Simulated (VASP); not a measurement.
## BiTeI: input slips in a band-gap run and what they do

Some runs for the gap of BiTeI get a fault in the input on purpose. Which of them show, and how? The starting structure is a cell with measured lattice constants from the literature and the atomic positions of a computed structure of the Materials Project. Cell and atoms stay as given unless a step says otherwise.

Program: VASP 6.6.1. Level of theory: Kohn-Sham DFT with plane waves and PAW; LDA. Results are calculated unless marked as measured.

## 1. The structure

It takes space group P3m1 (No. 156, trigonal). Conventional cell: a = 4.339 Å, b = 4.339 Å, c = 6.854 Å, α = 90.00°, β = 90.00°, γ = 120.00°. Nearest to Bi lie 3 Te at 2.98 Å and 3 I at 3.20 Å. I has 3 Bi at 3.20 Å nearest. Nearest to Te lie 3 Bi at 2.98 Å. Farther neighbours and most contacts between anions are not listed.

As a file:

```cif
data_structure
_symmetry_space_group_name_H-M 'P 1'
_symmetry_Int_Tables_number 1
_cell_length_a 4.3391
_cell_length_b 4.3391
_cell_length_c 6.8540
_cell_angle_alpha 90.000
_cell_angle_beta 90.000
_cell_angle_gamma 120.000
_cell_volume 111.76
loop_
_atom_site_label
_atom_site_type_symbol
_atom_site_fract_x
_atom_site_fract_y
_atom_site_fract_z
_atom_site_occupancy
Bi1 Bi 0.00000 0.00000 0.92134 1
I2 I 0.33333 0.66667 0.21109 1
Te3 Te 0.66667 0.33333 0.68688 1
```

## 2. Reference bands

Contents of INCAR:

```
SYSTEM = BiTeI
PREC = Accurate
ENCUT = 350
EDIFF = 1E-06
NELM = 100
ISMEAR = 0
SIGMA = 0.03
LREAL = .FALSE.
ALGO = Normal
GGA = CA
NBANDS = 27
LORBIT = 11
LWAVE = .FALSE.
LCHARG = .FALSE.
KPAR = 4
```

Contents of POSCAR:

```
BiTeI
1.0
    4.3391000738      0.0000000000      0.0000000000
   -2.1695500369      3.7577708935      0.0000000000
    0.0000000000      0.0000000000      6.8540000000
Bi I Te
1 1 1
Direct
    0.0000000000      0.0000000000      0.9213350900
    0.3333333333      0.6666666667      0.2110858600
    0.6666666667      0.3333333333      0.6868790400
```

Contents of KPOINTS:

```
Automatic mesh
0
Gamma
6 6 4
0 0 0
```

Contents of KPOINTS_OPT:

```
Line mode
10
Line-mode
Reciprocal
  0.00000000   0.00000000   0.00000000 GAMMA
  0.50000000   0.00000000   0.00000000 M

  0.50000000   0.00000000   0.00000000 M
  0.33333333   0.33333333   0.00000000 K

  0.33333333   0.33333333   0.00000000 K
  0.00000000   0.00000000   0.00000000 GAMMA

  0.00000000   0.00000000   0.00000000 GAMMA
  0.00000000   0.00000000   0.50000000 A

  0.00000000   0.00000000   0.50000000 A
  0.50000000   0.00000000   0.50000000 L

  0.50000000   0.00000000   0.50000000 L
  0.33333333   0.33333333   0.50000000 H

  0.33333333   0.33333333   0.50000000 H
  0.00000000   0.00000000   0.50000000 A

  0.50000000   0.00000000   0.50000000 L
  0.50000000   0.00000000   0.00000000 M

  0.33333333   0.33333333   0.00000000 K
  0.33333333   0.33333333   0.50000000 H
```

Potentials, in the order of the species: Bi_d, I and Te (LDA family, release 64).

Launch:

```console
mpirun -np 4 vasp_std
```

Log:

```text
[banner, memory and clock lines left out]
running    4 mpi-ranks, on    1 nodes
 distrk:  each k-point on    1 cores,    4 groups
 distr:  one band on    1 cores,    1 groups

 POSCAR found type information on POSCAR BiI Te
 POSCAR found :  3 types and       3 ions
 LDA part: xc-table for (Slater(with rela. corr.)+CA(PZ))
 , standard interpolation
 POSCAR, INCAR and KPOINTS ok, starting setup
 FFT: planning ... GRIDC
 FFT: planning ... GRID_SOFT
 FFT: planning ... GRID
 WAVECAR not read
 entering main loop
       N       E                     dE             d eps       ncg     rms          rms(c)
DAV:   1     0.189433436289E+03    0.18943E+03   -0.92529E+03  1304   0.749E+02
DAV:   2     0.605463193372E+01   -0.18338E+03   -0.17328E+03  1441   0.213E+02
DAV:   3    -0.109831998095E+02   -0.17038E+02   -0.16887E+02  1594   0.755E+01
DAV:   4    -0.114993603310E+02   -0.51616E+00   -0.51585E+00  1664   0.149E+01
DAV:   5    -0.115149412868E+02   -0.15581E-01   -0.15580E-01  1812   0.226E+00    0.536E+00
DAV:   6    -0.113306311613E+02    0.18431E+00   -0.46482E-01  1802   0.322E+00    0.373E+00
DAV:   7    -0.113206486383E+02    0.99825E-02   -0.10776E-01  1561   0.118E+00    0.132E+00
DAV:   8    -0.113194584045E+02    0.11902E-02   -0.10729E-02  1573   0.570E-01    0.298E-01
DAV:   9    -0.113193772031E+02    0.81201E-04   -0.10506E-03  1467   0.144E-01    0.127E-01
DAV:  10    -0.113193759026E+02    0.13005E-05   -0.13771E-04  1592   0.479E-02    0.261E-02
DAV:  11    -0.113193775465E+02   -0.16439E-05   -0.10888E-05  1955   0.148E-02    0.121E-02
DAV:  12    -0.113193779630E+02   -0.41655E-06   -0.48747E-07   858   0.333E-03
   1 F= -.11319378E+02 E0= -.11319378E+02  d E =-.975459E-17
 Start KPOINTS_OPT (optional k-point list driver)
k-point batch [1-24\90]
       N       E                     dE             ncg
DAV:   1     0.284686768246E+02   -0.12268E+05     1304
DAV:   2    -0.433409462811E+04   -0.43626E+04     1440
DAV:   3    -0.474583431729E+04   -0.41174E+03     1641
DAV:   4    -0.475854880679E+04   -0.12714E+02     1672
DAV:   5    -0.475892922762E+04   -0.38042E+00     1778
DAV:   6    -0.475894011742E+04   -0.10890E-01     1754
DAV:   7    -0.475894040510E+04   -0.28767E-03     1798
DAV:   8    -0.475894040701E+04   -0.19192E-05     1364
DAV:   9    -0.475894040719E+04   -0.17734E-06     1054
[...]
k-point batch [73-90\90]
       N       E                     dE             ncg
DAV:   1     0.215880209748E+04   -0.12435E+05      972
DAV:   2    -0.111220788734E+04   -0.32710E+04     1099
DAV:   3    -0.141756425985E+04   -0.30536E+03     1252
DAV:   4    -0.142671329992E+04   -0.91490E+01     1229
DAV:   5    -0.142702882107E+04   -0.31552E+00     1436
DAV:   6    -0.142703536454E+04   -0.65435E-02     1287
DAV:   7    -0.142703550698E+04   -0.14244E-03     1475
DAV:   8    -0.142703550806E+04   -0.10739E-05      954
DAV:   9    -0.142703550818E+04   -0.12224E-06      908
```

Elapsed: 17 s, on 4 MPI ranks of AMD EPYC 9R45, shared host; peak memory 0.72 GiB; 65 s of CPU time.

The logs omit lines about the potential files and the build; timing stands in the text.

From OUTCAR (step 2):

```text
ion  position               nearest neighbor table
   1  0.000  0.000  0.921-   3 2.98   3 2.98   3 2.98   2 3.20   2 3.20   2 3.20
   2  0.333  0.667  0.211-   1 3.20   1 3.20   1 3.20
   3  0.667  0.333  0.687-   1 2.98   1 2.98   1 2.98

  LATTYP: Found a hexagonal cell.
 ALAT       =     4.3391000738
 C/A-ratio  =     1.5795902107

 Subroutine GETGRP returns: Found  6 space group operations
 (whereof  6 operations were pure point group operations)

The static configuration has the point symmetry C_3v.

 Found     24 irreducible k-points:

   k-points           NKPTS =     24   k-points in BZ     NKDIM =     24   number of bands    NBANDS=     27

   dimension x,y,z NGX =    28 NGY =   28 NGZ =   42
   dimension x,y,z NGXF=    56 NGYF=   56 NGZF=   84

   ENCUT  =  350.0 eV  25.72 Ry    5.07 a.u.   6.62  6.62 10.46*2*pi/ulx,y,z

   NELECT =      28.0000    total number of electrons

 k-points in reciprocal lattice and weights: Automatic mesh
   0.00000000  0.00000000  0.00000000       0.007
   0.16666667 -0.00000000  0.00000000       0.042
   0.33333333  0.00000000  0.00000000       0.042
   0.50000000 -0.00000000  0.00000000       0.021
   0.16666667  0.16666667  0.00000000       0.042
   0.33333333  0.16666667  0.00000000       0.083
   0.33333333  0.33333333  0.00000000       0.014
   0.00000000  0.00000000  0.25000000       0.014
   0.16666667 -0.00000000  0.25000000       0.042
[...]
0.33333333  0.16666667  0.50000000       0.083
   0.33333333  0.33333333  0.50000000       0.014

 average (electrostatic) potential at core
       1-106.5056       2 -91.6763       3 -90.1822

 E-fermi :   4.4027

 k-point     1 :       0.0000    0.0000    0.0000
  band No.  band energies     occupation
    ...
     10       2.7893      2.00000
     11       2.7893      2.00000
     12       3.3794      2.00000
     13       3.3794      2.00000
     14       3.6691      2.00000
     15       5.6334      0.00000
     16       6.4208      0.00000
     17       6.4208      0.00000
     18      10.1777      0.00000
     19      10.6427      0.00000
    ...

 k-point     2 :       0.1667   -0.0000    0.0000
  band No.  band energies     occupation
    ...
     10       2.1271      2.00000
     11       2.2395      2.00000
     12       3.5246      2.00000
     13       3.5294      2.00000
     14       4.1159      2.00000
     15       5.9023      0.00000
     16       6.6762      0.00000
     17       6.7218      0.00000
     18       9.7402      0.00000
     19      10.6647      0.00000
    ...

 k-point     3 :       0.3333    0.0000    0.0000
  band No.  band energies     occupation
    ...
     10       1.2043      2.00000
     11       1.6038      2.00000
     12       2.8565      2.00000
     13       3.4591      2.00000
     14       3.8221      2.00000
     15       6.0435      0.00000
     16       7.0746      0.00000
     17       7.9289      0.00000
     18       8.8738      0.00000
     19      11.2367      0.00000
    ...

  Total        0.3235551      0.3235551      0.7822978      0.0000000      0.0000000      0.0000000
  in kB        4.6385772      4.6385772     11.2152415      0.0000000      0.0000000      0.0000000
  external PRESSURE =       6.8307986 kB  Pullay stress =       0.0000000 kB

  energy-cutoff  :      350.00
  volume of cell :      111.76
      direct lattice vectors                 reciprocal lattice vectors
     4.339100074  0.000000000  0.000000000     0.230462534  0.133057606  0.000000000
    -2.169550037  3.757770894  0.000000000     0.000000000  0.266115213  0.000000000
     0.000000000  0.000000000  6.854000000     0.000000000  0.000000000  0.145900204

 POSITION                                       TOTAL-FORCE (eV/Angst)
 -----------------------------------------------------------------------------------
      0.00000      0.00000      6.31483        -0.000000      0.000000      0.245338
     -0.00000      2.50518      1.44678        -0.000000      0.000000      0.343993
      2.16955      1.25259      4.70787         0.000000     -0.000000     -0.589331
 -----------------------------------------------------------------------------------
    total drift:                               -0.000000      0.000000     -0.000392

  FREE ENERGIE OF THE ION-ELECTRON SYSTEM (eV)
  ---------------------------------------------------
  free  energy   TOTEN  =       -11.3193779630 eV

  energy  without entropy=      -11.3193779630  energy(sigma->0) =      -11.31937796

 total charge
# of ion       s       p       d       tot
------------------------------------------
    1        1.620   1.137   9.956  12.713
    2        1.525   2.748   0.017   4.289
    3        1.402   1.962   0.025   3.389
--------------------------------------------------
tot          4.547   5.847   9.997  20.391

[... 3 further parts left out ...]
```

Spin-orbit coupling is off here; with elements this heavy it can split and shift levels by tenths of an eV, and by up to about 1 eV where a band edge is a 6p state.

The reference gap is 1.098 eV.

## 3. Bands with a cutoff far too low

A slip made on purpose: a cutoff far too low. Against step 2 the input has ENCUT = 110 (also changed: NELM).

INCAR: that of step 2 with these lines changed.

```diff
@@ -2,5 +2,5 @@
 PREC = Accurate
-ENCUT = 350
+ENCUT = 110
 EDIFF = 1E-06
-NELM = 100
+NELM = 60
 ISMEAR = 0
```

POSCAR is that of step 2.

KPOINTS is that of step 2.

KPOINTS_OPT is that of step 2.

Launch:

```console
mpirun -np 4 vasp_std
```

Log:

```text
[... set-up lines as in an earlier step ...]
 entering main loop
       N       E                     dE             d eps       ncg     rms          rms(c)
DAV:   1     0.108534290515E+03    0.10853E+03   -0.54437E+03  1651   0.249E+02
DAV:   2     0.498983585210E+02   -0.58636E+02   -0.57171E+02  1596   0.937E+01
DAV:   3     0.483760629448E+02   -0.15223E+01   -0.15168E+01  1498   0.139E+01
DAV:   4     0.483698755437E+02   -0.61874E-02   -0.61871E-02  1498   0.974E-01
[...]
DAV:  12     0.625242562170E+02    0.20810E-04   -0.40677E-05  1514   0.229E-02    0.443E-02
DAV:  13     0.625242649080E+02    0.86911E-05   -0.22595E-05  1391   0.187E-02    0.725E-03
DAV:  14     0.625242646429E+02   -0.26517E-06   -0.24955E-06  1387   0.552E-03
   1 F= 0.62524265E+02 E0= 0.62524265E+02  d E =-.250438E-17
 Start KPOINTS_OPT (optional k-point list driver)
k-point batch [1-24\90]
       N       E                     dE             ncg
DAV:   1    -0.315971992499E+04   -0.10517E+05     1731
DAV:   2    -0.450951965266E+04   -0.13498E+04     1597
DAV:   3    -0.455135892288E+04   -0.41839E+02     1540
DAV:   4    -0.455160408155E+04   -0.24516E+00     1533
DAV:   5    -0.455160547048E+04   -0.13889E-02     1490
DAV:   6    -0.455160548072E+04   -0.10241E-04     1544
DAV:   7    -0.455160548080E+04   -0.82825E-07     1119
[...]
k-point batch [73-90\90]
       N       E                     dE             ncg
DAV:   1    -0.923985111311E+03   -0.94998E+04     1276
DAV:   2    -0.193562034935E+04   -0.10116E+04     1231
DAV:   3    -0.196720329999E+04   -0.31583E+02     1133
DAV:   4    -0.196738860205E+04   -0.18530E+00     1191
DAV:   5    -0.196738958437E+04   -0.98233E-03     1140
DAV:   6    -0.196738959088E+04   -0.65071E-05     1194
DAV:   7    -0.196738959093E+04   -0.46245E-07      889
```

Run time: 3.2 s. Hardware: 4 MPI ranks; peak memory 0.39 GiB.

Parts of OUTCAR (step 3):

```text
  Total     -390.9798868   -390.9798868   -390.2606326      0.0000000      0.0000000      0.0000000
  in kB    -5605.1976872  -5605.1976872  -5594.8862571      0.0000000      0.0000000      0.0000000
  external PRESSURE =   -5601.7605438 kB  Pullay stress =       0.0000000 kB

 POSITION                                       TOTAL-FORCE (eV/Angst)
 -----------------------------------------------------------------------------------
      0.00000      0.00000      6.31483         0.000000      0.000000      0.722557
     -0.00000      2.50518      1.44678        -0.000000      0.000000     -0.821973
      2.16955      1.25259      4.70787         0.000000     -0.000000      0.099416
 -----------------------------------------------------------------------------------
    total drift:                                0.000003      0.000006      0.005453

  FREE ENERGIE OF THE ION-ELECTRON SYSTEM (eV)
  ---------------------------------------------------
  free  energy   TOTEN  =        62.5242646429 eV

  energy  without entropy=       62.5242646429  energy(sigma->0) =       62.52426464

[... 1 part as in an earlier step ...]

[... 2 further parts left out ...]
[key lines of the parts left out:]
E-fermi :   4.0870
```

With a cutoff far too low the gap is 0.855 eV, -0.243 eV from the reference.

## 4. Bands with too few electronic steps

A slip made on purpose: too few electronic steps. Against step 2 the input has NELM = 4.

INCAR: that of step 3 with these lines changed.

```diff
@@ -2,5 +2,5 @@
 PREC = Accurate
-ENCUT = 110
+ENCUT = 350
 EDIFF = 1E-06
-NELM = 60
+NELM = 4
 ISMEAR = 0
```

POSCAR is that of step 3.

KPOINTS is that of step 3.

KPOINTS_OPT is that of step 3.

Launch:

```console
mpirun -np 4 vasp_std
```

Log:

```text
[... set-up lines as in an earlier step ...]
 entering main loop
       N       E                     dE             d eps       ncg     rms          rms(c)
[... 4 cycles as in an earlier step ...]
 -----------------------------------------------------------------------------
|                                                                             |
|           W    W    AA    RRRRR   N    N  II  N    N   GGGG   !!!           |
|           W    W   A  A   R    R  NN   N  II  NN   N  G    G  !!!           |
|           W    W  A    A  R    R  N N  N  II  N N  N  G       !!!           |
|           W WW W  AAAAAA  RRRRR   N  N N  II  N  N N  G  GGG   !            |
|           WW  WW  A    A  R   R   N   NN  II  N   NN  G    G                |
|           W    W  A    A  R    R  N    N  II  N    N   GGGG   !!!           |
|                                                                             |
|     The electronic self-consistency was not achieved in the given           |
|     number of steps (NELM). The forces and other quantities evaluated       |
|     might not be reliable so examine the results carefully. If you find     |
|     spurious results, we suggest increasing NELM, if you were close to      |
|     convergence or switching to a different ALGO or adjusting the           |
|     density mixing parameters otherwise.                                    |
|                                                                             |
 -----------------------------------------------------------------------------

   1 F= -.11499360E+02 E0= -.11499360E+02  d E =-.319514E-18
 Start KPOINTS_OPT (optional k-point list driver)
k-point batch [1-24\90]
       N       E                     dE             ncg
DAV:   1     0.438404791205E+02   -0.12252E+05     1304
DAV:   2    -0.431695242643E+04   -0.43608E+04     1440
DAV:   3    -0.472771639059E+04   -0.41076E+03     1641
DAV:   4    -0.474039109065E+04   -0.12675E+02     1680
[...]
k-point batch [73-90\90]
       N       E                     dE             ncg
DAV:   1     0.217052592603E+04   -0.12423E+05      972
DAV:   2    -0.109911129932E+04   -0.32696E+04     1099
DAV:   3    -0.140379123989E+04   -0.30468E+03     1252
DAV:   4    -0.141295052221E+04   -0.91593E+01     1253
```

It took 7.4 s on 4 MPI ranks; peak memory 0.69 GiB.

OUTCAR, selected parts (step 4):

```text
  Total       -4.6128628     -4.6128628     -7.7040401      0.0000000     -0.0000000      0.0000000
  in kB      -66.1312987    -66.1312987   -110.4472872      0.0000000     -0.0000000      0.0000000
  external PRESSURE =     -80.9032948 kB  Pullay stress =       0.0000000 kB

 POSITION                                       TOTAL-FORCE (eV/Angst)
 -----------------------------------------------------------------------------------
      0.00000      0.00000      6.31483         0.000000     -0.000000      0.108930
     -0.00000      2.50518      1.44678         0.000000     -0.000000      0.460528
      2.16955      1.25259      4.70787        -0.000000      0.000000     -0.569458
 -----------------------------------------------------------------------------------
    total drift:                               -0.000000      0.000000     -0.014710

  FREE ENERGIE OF THE ION-ELECTRON SYSTEM (eV)
  ---------------------------------------------------
  free  energy   TOTEN  =       -11.4993603310 eV

  energy  without entropy=      -11.4993603310  energy(sigma->0) =      -11.49936033

[... 2 parts as in an earlier step ...]

[... 1 further part left out ...]
[key lines of the parts left out:]
E-fermi :   4.2844
```

The electronic loop didn't reach EDIFF within its 4 cycles (NELM).

(Continued in part 2 of 2.)

[Lines on the potential files, build, host, timing and source positions are cut from VASP's logs without a mark.]

[Logs are printed without paths, hosts, clocks, repeated set-up lines and the standing remarks that a program may print on its own settings, such as how far it seeks lower states.]

[Hosts, paths, dates, database ids (printed as entryN), source tags and the programs' standing remarks are cut or masked in the printed files.]
